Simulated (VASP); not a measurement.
# LiMg2 (R32) in VASP: notebook, part 2 of 2

VASP 6.6.1.

**3. Single point, r2SCAN**

POSCAR

```
LiMg2
1.0
    5.9419770000      0.0000000000      0.0000000000
    3.4680394362      4.8249137959      0.0000000000
    3.4680394362      1.7782106369      4.4852826074
Li Mg
2 4
Direct
    0.8337670000      0.8337670000      0.8337670000
    0.1662330000      0.1662330000      0.1662330000
    0.3304150000      0.0000000000      0.6695850000
    1.0000000000      0.6695850000      0.3304150000
    0.5000000000      0.5000000000      0.5000000000
    0.6695850000      0.3304150000      0.0000000000
```

INCAR.step1

```
PREC = Accurate ; ENCUT = 830
ISMEAR = -1 ; SIGMA = 0.1
LREAL = F ; LASPH = T
NELM = 120 ; NBANDS = 16
GGA = PE ; ALGO = Normal
EDIFF = 1E-5 ; LWAVE = T
LCHARG = F ; GGA_COMPAT = F
```

INCAR.step2

```
PREC = Accurate ; ENCUT = 830
EDIFF = 1E-6 ; ISMEAR = -1
SIGMA = 0.1 ; LREAL = F
LASPH = T ; NELM = 120
ALGO = Normal ; ISIF = 2
LWAVE = F ; LCHARG = T
METAGGA = R2SCAN ; LMIXTAU = T
LELF = T ; LVHAR = T
NBANDS = 16 ; ISTART = 1
GGA_COMPAT = F
```

KPOINTS

```
Automatic mesh
0
Gamma
  3 3 3
```

Potentials or basis: VASP PAW PBE potentials, release 64 (Li_sv, Mg).

The run is started by

```console
$ cat potpaw_PBE.64/Li_sv/POTCAR potpaw_PBE.64/Mg/POTCAR > POTCAR
$ cp INCAR.step1 INCAR
$ mpirun -np 1 vasp_std > vasp.out
$ cp INCAR.step2 INCAR
$ mpirun -np 1 vasp_std > vasp.out
```

OUTCAR:

```text
PREC = Accurate
   ENCUT = 830
   EDIFF = 1E-6
   ISMEAR = -1
   LREAL = F
   LASPH = T
   NELM = 120
   ISIF = 2
   METAGGA = R2SCAN
   ISTART = 1

 ion  position               nearest neighbor table
   1  0.834  0.834  0.834-   4 3.09   3 3.09   6 3.09   4 3.12   3 3.12   6 3.12   5 3.13   5 3.13
                             5 3.13
   2  0.166  0.166  0.166-   3 3.09   6 3.09   4 3.09   3 3.12   6 3.12   4 3.12   5 3.13   5 3.13
                             5 3.13
   3  0.330  0.000  0.670-   2 3.09   1 3.09   4 3.10   6 3.10   5 3.11   5 3.11   2 3.12   1 3.12
                             6 3.14   4 3.14   4 3.14   6 3.14
   4  0.000  0.670  0.330-   1 3.09   2 3.09   3 3.10   6 3.10   5 3.11   5 3.11   1 3.12   2 3.12
                             6 3.14   3 3.14   6 3.14   3 3.14
   5  0.500  0.500  0.500-   6 3.11   6 3.11   4 3.11   4 3.11   3 3.11   3 3.11   1 3.13   2 3.13
                             1 3.13   2 3.13   1 3.13   2 3.13
   6  0.670  0.330  0.000-   2 3.09   1 3.09   3 3.10   4 3.10   5 3.11   5 3.11   2 3.12   1 3.12
                             3 3.14   4 3.14   4 3.14   3 3.14

  LATTYP: Found a trigonal (rhomboedric) cell.
 ALAT       =     5.9419770000
 COS(alpha) =     0.5836507674

  Lattice vectors:

 A1 = (   5.9419770000,   0.0000000000,   0.0000000000)
 A2 = (   3.4680394362,   4.8249137959,   0.0000000000)
 A3 = (   3.4680394362,   1.7782106369,   4.4852826074)

Analysis of symmetry for initial positions (statically):
=====================================================================
 Subroutine PRICEL returns:
 Original cell was already a primitive cell.

 Routine SETGRP: Setting up the symmetry group for a
 trigonal (rhombohedral) supercell.

 Subroutine GETGRP returns: Found  6 space group operations
 (whereof  6 operations were pure point group operations)
 out of a pool of 12 trial point group operations.

The static configuration has the point symmetry D_3 .

[... 123 lines left out ...]
  Fermi-wavevector in a.u.,A,eV,Ry     =   0.781713  1.477224  8.314185  0.611075
  Thomas-Fermi vector in A             =   1.885288
   LORBIT       =      0    0 simple, 1 ext, 2 COOP (PROOUT), +10 PAW based schemes
   METAGGA = R2SCAN    functional components
   LHFCALC =     F    Hartree Fock is set to
   AEXX    =    0.0000 exact exchange contribution
   IVDW    =     0    specifies the selected vdW correction
   LEPSILON=     F    determine dielectric tensor
   LRPA    =     F    only Hartree local field effects (RPA)
 non-spin polarized calculation
  energy-cutoff  :      830.00
  volume of cell :      128.59
 maximum number of plane-waves:      6988
   NGX = 27   NGY = 27   NGZ = 27

 number of electron      14.0000001 magnetization

 Free energy of the ion-electron system (eV)
  ---------------------------------------------------
  ext. energy  EPLUGINS =         0.00000000
  ---------------------------------------------------
  free energy    TOTEN  =       -21.62600887 eV

  energy without entropy =      -21.55945796  energy(sigma->0) =      -21.59273341

 E-fermi :   2.0066     XC(G=0):  -8.6694

 val. band max:        1.9166005059   @ k =   0.3333   0.3333   0.3333
 cond. band min:       2.0747305233   @ k =   0.3333  -0.0000  -0.0000
 fundamental gap:      0.1581300173
 Fermi energy:         2.0066389684

 k-point     1 :       0.0000    0.0000    0.0000
  band No.  band energies     occupation
      1     -45.8328      2.00000
      2     -45.8253      2.00000
      3      -4.5236      2.00000
      4       0.7982      1.99999
      5       2.0892      0.60921
      6       2.5476      0.00891
[... 91 lines left out ...]
      3      -2.8991      2.00000
      4      -1.8081      2.00000
      5      -1.0481      2.00000
      6       0.8239      1.99999
[... 8 lines left out ...]
     15       8.3256      0.00000
     16       9.3126      0.00000

------------------------ aborting loop because EDIFF is reached ----------------------------------------

  FORCE on cell =-STRESS in cart. coord.  units (eV):
  Direction    XX          YY          ZZ          XY          YZ          ZX
  --------------------------------------------------------------------------------------
  -------------------------------------------------------------------------------------
  Total       -0.4978431      0.1980798      0.3317700     -0.4841018     -0.1686072     -0.3288342
  in kB       -6.2028708      2.4679737      4.1336854     -6.0316611     -2.1007600     -4.0971066
  external PRESSURE =       0.1329294 kB  Pullay stress =       0.0000000 kB

 VOLUME and BASIS-vectors are now :
 -----------------------------------------------------------------------------
  energy-cutoff  :      830.00
  volume of cell :      128.59
      direct lattice vectors                 reciprocal lattice vectors
     5.941977000  0.000000000  0.000000000     0.168294155 -0.120966051 -0.082168211
     3.468039436  4.824913796  0.000000000     0.000000000  0.207257589 -0.082168211
     3.468039436  1.778210637  4.485282607     0.000000000  0.000000000  0.222951392

 POSITION                                       TOTAL-FORCE (eV/Angst)
 -----------------------------------------------------------------------------------
     10.73730      5.50547      3.73968        -0.029700     -0.015228     -0.010344
      2.14076      1.09766      0.74560         0.029700      0.015228      0.010344
      4.28547      1.19066      3.00328         0.016139     -0.011600     -0.029260
      3.46804      3.81824      1.48200         0.000000     -0.019875      0.029260
      6.43903      3.30156      2.24264         0.000000     -0.000000      0.000000
      5.12455      1.59422      0.00000        -0.016139      0.031475      0.000000
 -----------------------------------------------------------------------------------
    total drift:                                0.000000     -0.000000      0.000000

  FREE ENERGIE OF THE ION-ELECTRON SYSTEM (eV)
  ---------------------------------------------------
  free  energy   TOTEN  =       -21.6260088672 eV

  energy  without entropy=      -21.5594579625  energy(sigma->0) =      -21.59273341
```

OUTCAR.step1:

```text
PREC = Accurate
   ENCUT = 830
   ISMEAR = -1
   LREAL = F
   LASPH = T
[... 334 lines left out ...]
      4.28547      1.19066      3.00328         0.009074     -0.006522     -0.016452
      3.46804      3.81824      1.48200        -0.000000     -0.011175      0.016452
      6.43903      3.30156      2.24264        -0.000000     -0.000000      0.000000
      5.12455      1.59422      0.00000        -0.009074      0.017698      0.000000
 -----------------------------------------------------------------------------------
    total drift:                                0.000000     -0.000000      0.000000

  FREE ENERGIE OF THE ION-ELECTRON SYSTEM (eV)
  ---------------------------------------------------
  free  energy   TOTEN  =       -10.1226525947 eV

  energy  without entropy=      -10.0507986595  energy(sigma->0) =      -10.08672563
```

It used 180 s of CPU time on 1 thread of Intel Xeon 8259CL (shared host).

Results:

- Free energy: -21.6260 eV
- Pressure: 0.0 GPa
- Largest force: 0.035 eV/Å
- Band gap on the k mesh: zero (bands 7 and 8 overlap by 1.27 eV)

Forces on the atoms (eV/Å):
```
Li  -0.030 -0.015 -0.010
Li   0.030  0.015  0.010
Mg   0.016 -0.012 -0.029
Mg   0.000 -0.020  0.029
Mg   0.000  0.000  0.000
Mg  -0.016  0.031  0.000
```

Caveat: the k points lie up to 0.47 Å⁻¹ apart, too coarse for converged energies and pressures of a metal; the PAW data sets were made with another functional, which shifts forces and pressure a little.

**4. Single point, r2SCAN**

POSCAR is that of step 3.

INCAR.step1

```
SYSTEM = LiMg2
PREC = Accurate
ENCUT = 830
ISMEAR = -1
SIGMA = 0.1
LREAL = .False.
LASPH = .True.
NELM = 120
NBANDS = 16
GGA = PE
ALGO = Normal
EDIFF = 1E-5
LWAVE = .True.
LCHARG = .False.
GGA_COMPAT = .False.
```

INCAR.step2

```
SYSTEM = LiMg2
PREC = Accurate
ENCUT = 830
EDIFF = 1E-6
ISMEAR = -1
SIGMA = 0.1
LREAL = .False.
LASPH = .True.
NELM = 120
ALGO = Normal
ISIF = 2
LWAVE = .False.
LCHARG = .True.
METAGGA = R2SCAN
LMIXTAU = .True.
LELF = .True.
LVHAR = .True.
NBANDS = 16
ISTART = 1
GGA_COMPAT = .False.
```

KPOINTS

```
regular mesh
0
Gamma
  3 3 3
  0 0 0
```

Potentials or basis: VASP PAW PBE potentials, release 64 (Li_sv, Mg).

The run is started by

```console
$ cat potpaw_PBE.64/Li_sv/POTCAR potpaw_PBE.64/Mg/POTCAR > POTCAR
$ cp INCAR.step1 INCAR
$ mpirun -np 1 vasp_std > vasp.out
$ cp INCAR.step2 INCAR
$ mpirun -np 1 vasp_std > vasp.out
```

OUTCAR:

```text
SYSTEM = LiMg2
   PREC = Accurate
   ENCUT = 830
   EDIFF = 1E-6
   ISMEAR = -1
   LREAL = .False.
   LASPH = .True.
   NELM = 120
   ISIF = 2
   METAGGA = R2SCAN
   ISTART = 1

 ion  position               nearest neighbor table
   1  0.834  0.834  0.834-   4 3.09   3 3.09   6 3.09   4 3.12   3 3.12   6 3.12   5 3.13   5 3.13
                             5 3.13
   2  0.166  0.166  0.166-   3 3.09   6 3.09   4 3.09   3 3.12   6 3.12   4 3.12   5 3.13   5 3.13
                             5 3.13
   3  0.330  0.000  0.670-   2 3.09   1 3.09   4 3.10   6 3.10   5 3.11   5 3.11   2 3.12   1 3.12
[... 306 lines left out ...]
  -------------------------------------------------------------------------------------
  Total       -0.4978431      0.1980798      0.3317700     -0.4841018     -0.1686072     -0.3288342
  in kB       -6.2028708      2.4679737      4.1336854     -6.0316611     -2.1007600     -4.0971066
  external PRESSURE =       0.1329294 kB  Pullay stress =       0.0000000 kB

 VOLUME and BASIS-vectors are now :
 -----------------------------------------------------------------------------
  energy-cutoff  :      830.00
  volume of cell :      128.59
      direct lattice vectors                 reciprocal lattice vectors
     5.941977000  0.000000000  0.000000000     0.168294155 -0.120966051 -0.082168211
     3.468039436  4.824913796  0.000000000     0.000000000  0.207257589 -0.082168211
     3.468039436  1.778210637  4.485282607     0.000000000  0.000000000  0.222951392

 POSITION                                       TOTAL-FORCE (eV/Angst)
 -----------------------------------------------------------------------------------
     10.73730      5.50547      3.73968        -0.029700     -0.015228     -0.010344
      2.14076      1.09766      0.74560         0.029700      0.015228      0.010344
      4.28547      1.19066      3.00328         0.016139     -0.011600     -0.029260
      3.46804      3.81824      1.48200         0.000000     -0.019875      0.029260
      6.43903      3.30156      2.24264         0.000000     -0.000000      0.000000
      5.12455      1.59422      0.00000        -0.016139      0.031475      0.000000
 -----------------------------------------------------------------------------------
    total drift:                                0.000000     -0.000000      0.000000

  FREE ENERGIE OF THE ION-ELECTRON SYSTEM (eV)
  ---------------------------------------------------
  free  energy   TOTEN  =       -21.6260088672 eV

  energy  without entropy=      -21.5594579625  energy(sigma->0) =      -21.59273341
```

OSZICAR.step1:

```text
N       E                     dE             d eps       ncg     rms          rms(c)
DAV:   1     0.374696487969E+02    0.37470E+02   -0.65226E+03   192   0.101E+03
DAV:   2    -0.272931087271E+01   -0.40199E+02   -0.38277E+02   256   0.176E+02
DAV:   3    -0.101803633537E+02   -0.74511E+01   -0.73623E+01   368   0.328E+01
DAV:   4    -0.103333633465E+02   -0.15300E+00   -0.15297E+00   248   0.905E+00
DAV:   5    -0.103373267227E+02   -0.39634E-02   -0.39633E-02   296   0.912E-01    0.169E+00
DAV:   6    -0.101803147261E+02    0.15701E+00   -0.10817E-01   216   0.113E+00    0.100E+00
DAV:   7    -0.101253393171E+02    0.54975E-01   -0.10578E-01   256   0.107E+00    0.304E-01
DAV:   8    -0.101227926714E+02    0.25466E-02   -0.12879E-02   256   0.594E-01    0.484E-02
DAV:   9    -0.101227259404E+02    0.66731E-04   -0.10289E-03   200   0.136E-01    0.275E-02
DAV:  10    -0.101226515738E+02    0.74367E-04   -0.20839E-04   240   0.638E-02    0.549E-03
DAV:  11    -0.101226525947E+02   -0.10209E-05   -0.10140E-05   208   0.192E-02
   1 F= -.10122653E+02 E0= -.10086726E+02  d E =-.718539E-01
```

It used 180 s of CPU time on 1 thread of Intel Xeon 8259CL, on a shared host.

What came out:

| Property | Result |
| --- | --- |
| Free energy | -21.6260 eV |
| Pressure | 0.0 GPa |
| Largest force | 0.035 eV/Å |
| Band gap on the k mesh | zero (bands 7 and 8 overlap by 1.27 eV) |

Forces in eV/Å, atoms in the order of the input:
```
Li  -0.030 -0.015 -0.010
Li   0.030  0.015  0.010
Mg   0.016 -0.012 -0.029
Mg   0.000 -0.020  0.029
Mg   0.000  0.000  0.000
Mg  -0.016  0.031  0.000
```

Stress tensor (GPa, compression positive):
```
-0.62 -0.60 -0.41
-0.60  0.25 -0.21
-0.41 -0.21  0.41
```

Caveat: the k points lie up to 0.47 Å⁻¹ apart, too coarse for converged energies and pressures of a metal; the PAW data sets were made with another functional, which shifts forces and pressure a little.

The gap in the log of VASP goes by the Fermi energy; the results here count the filled bands.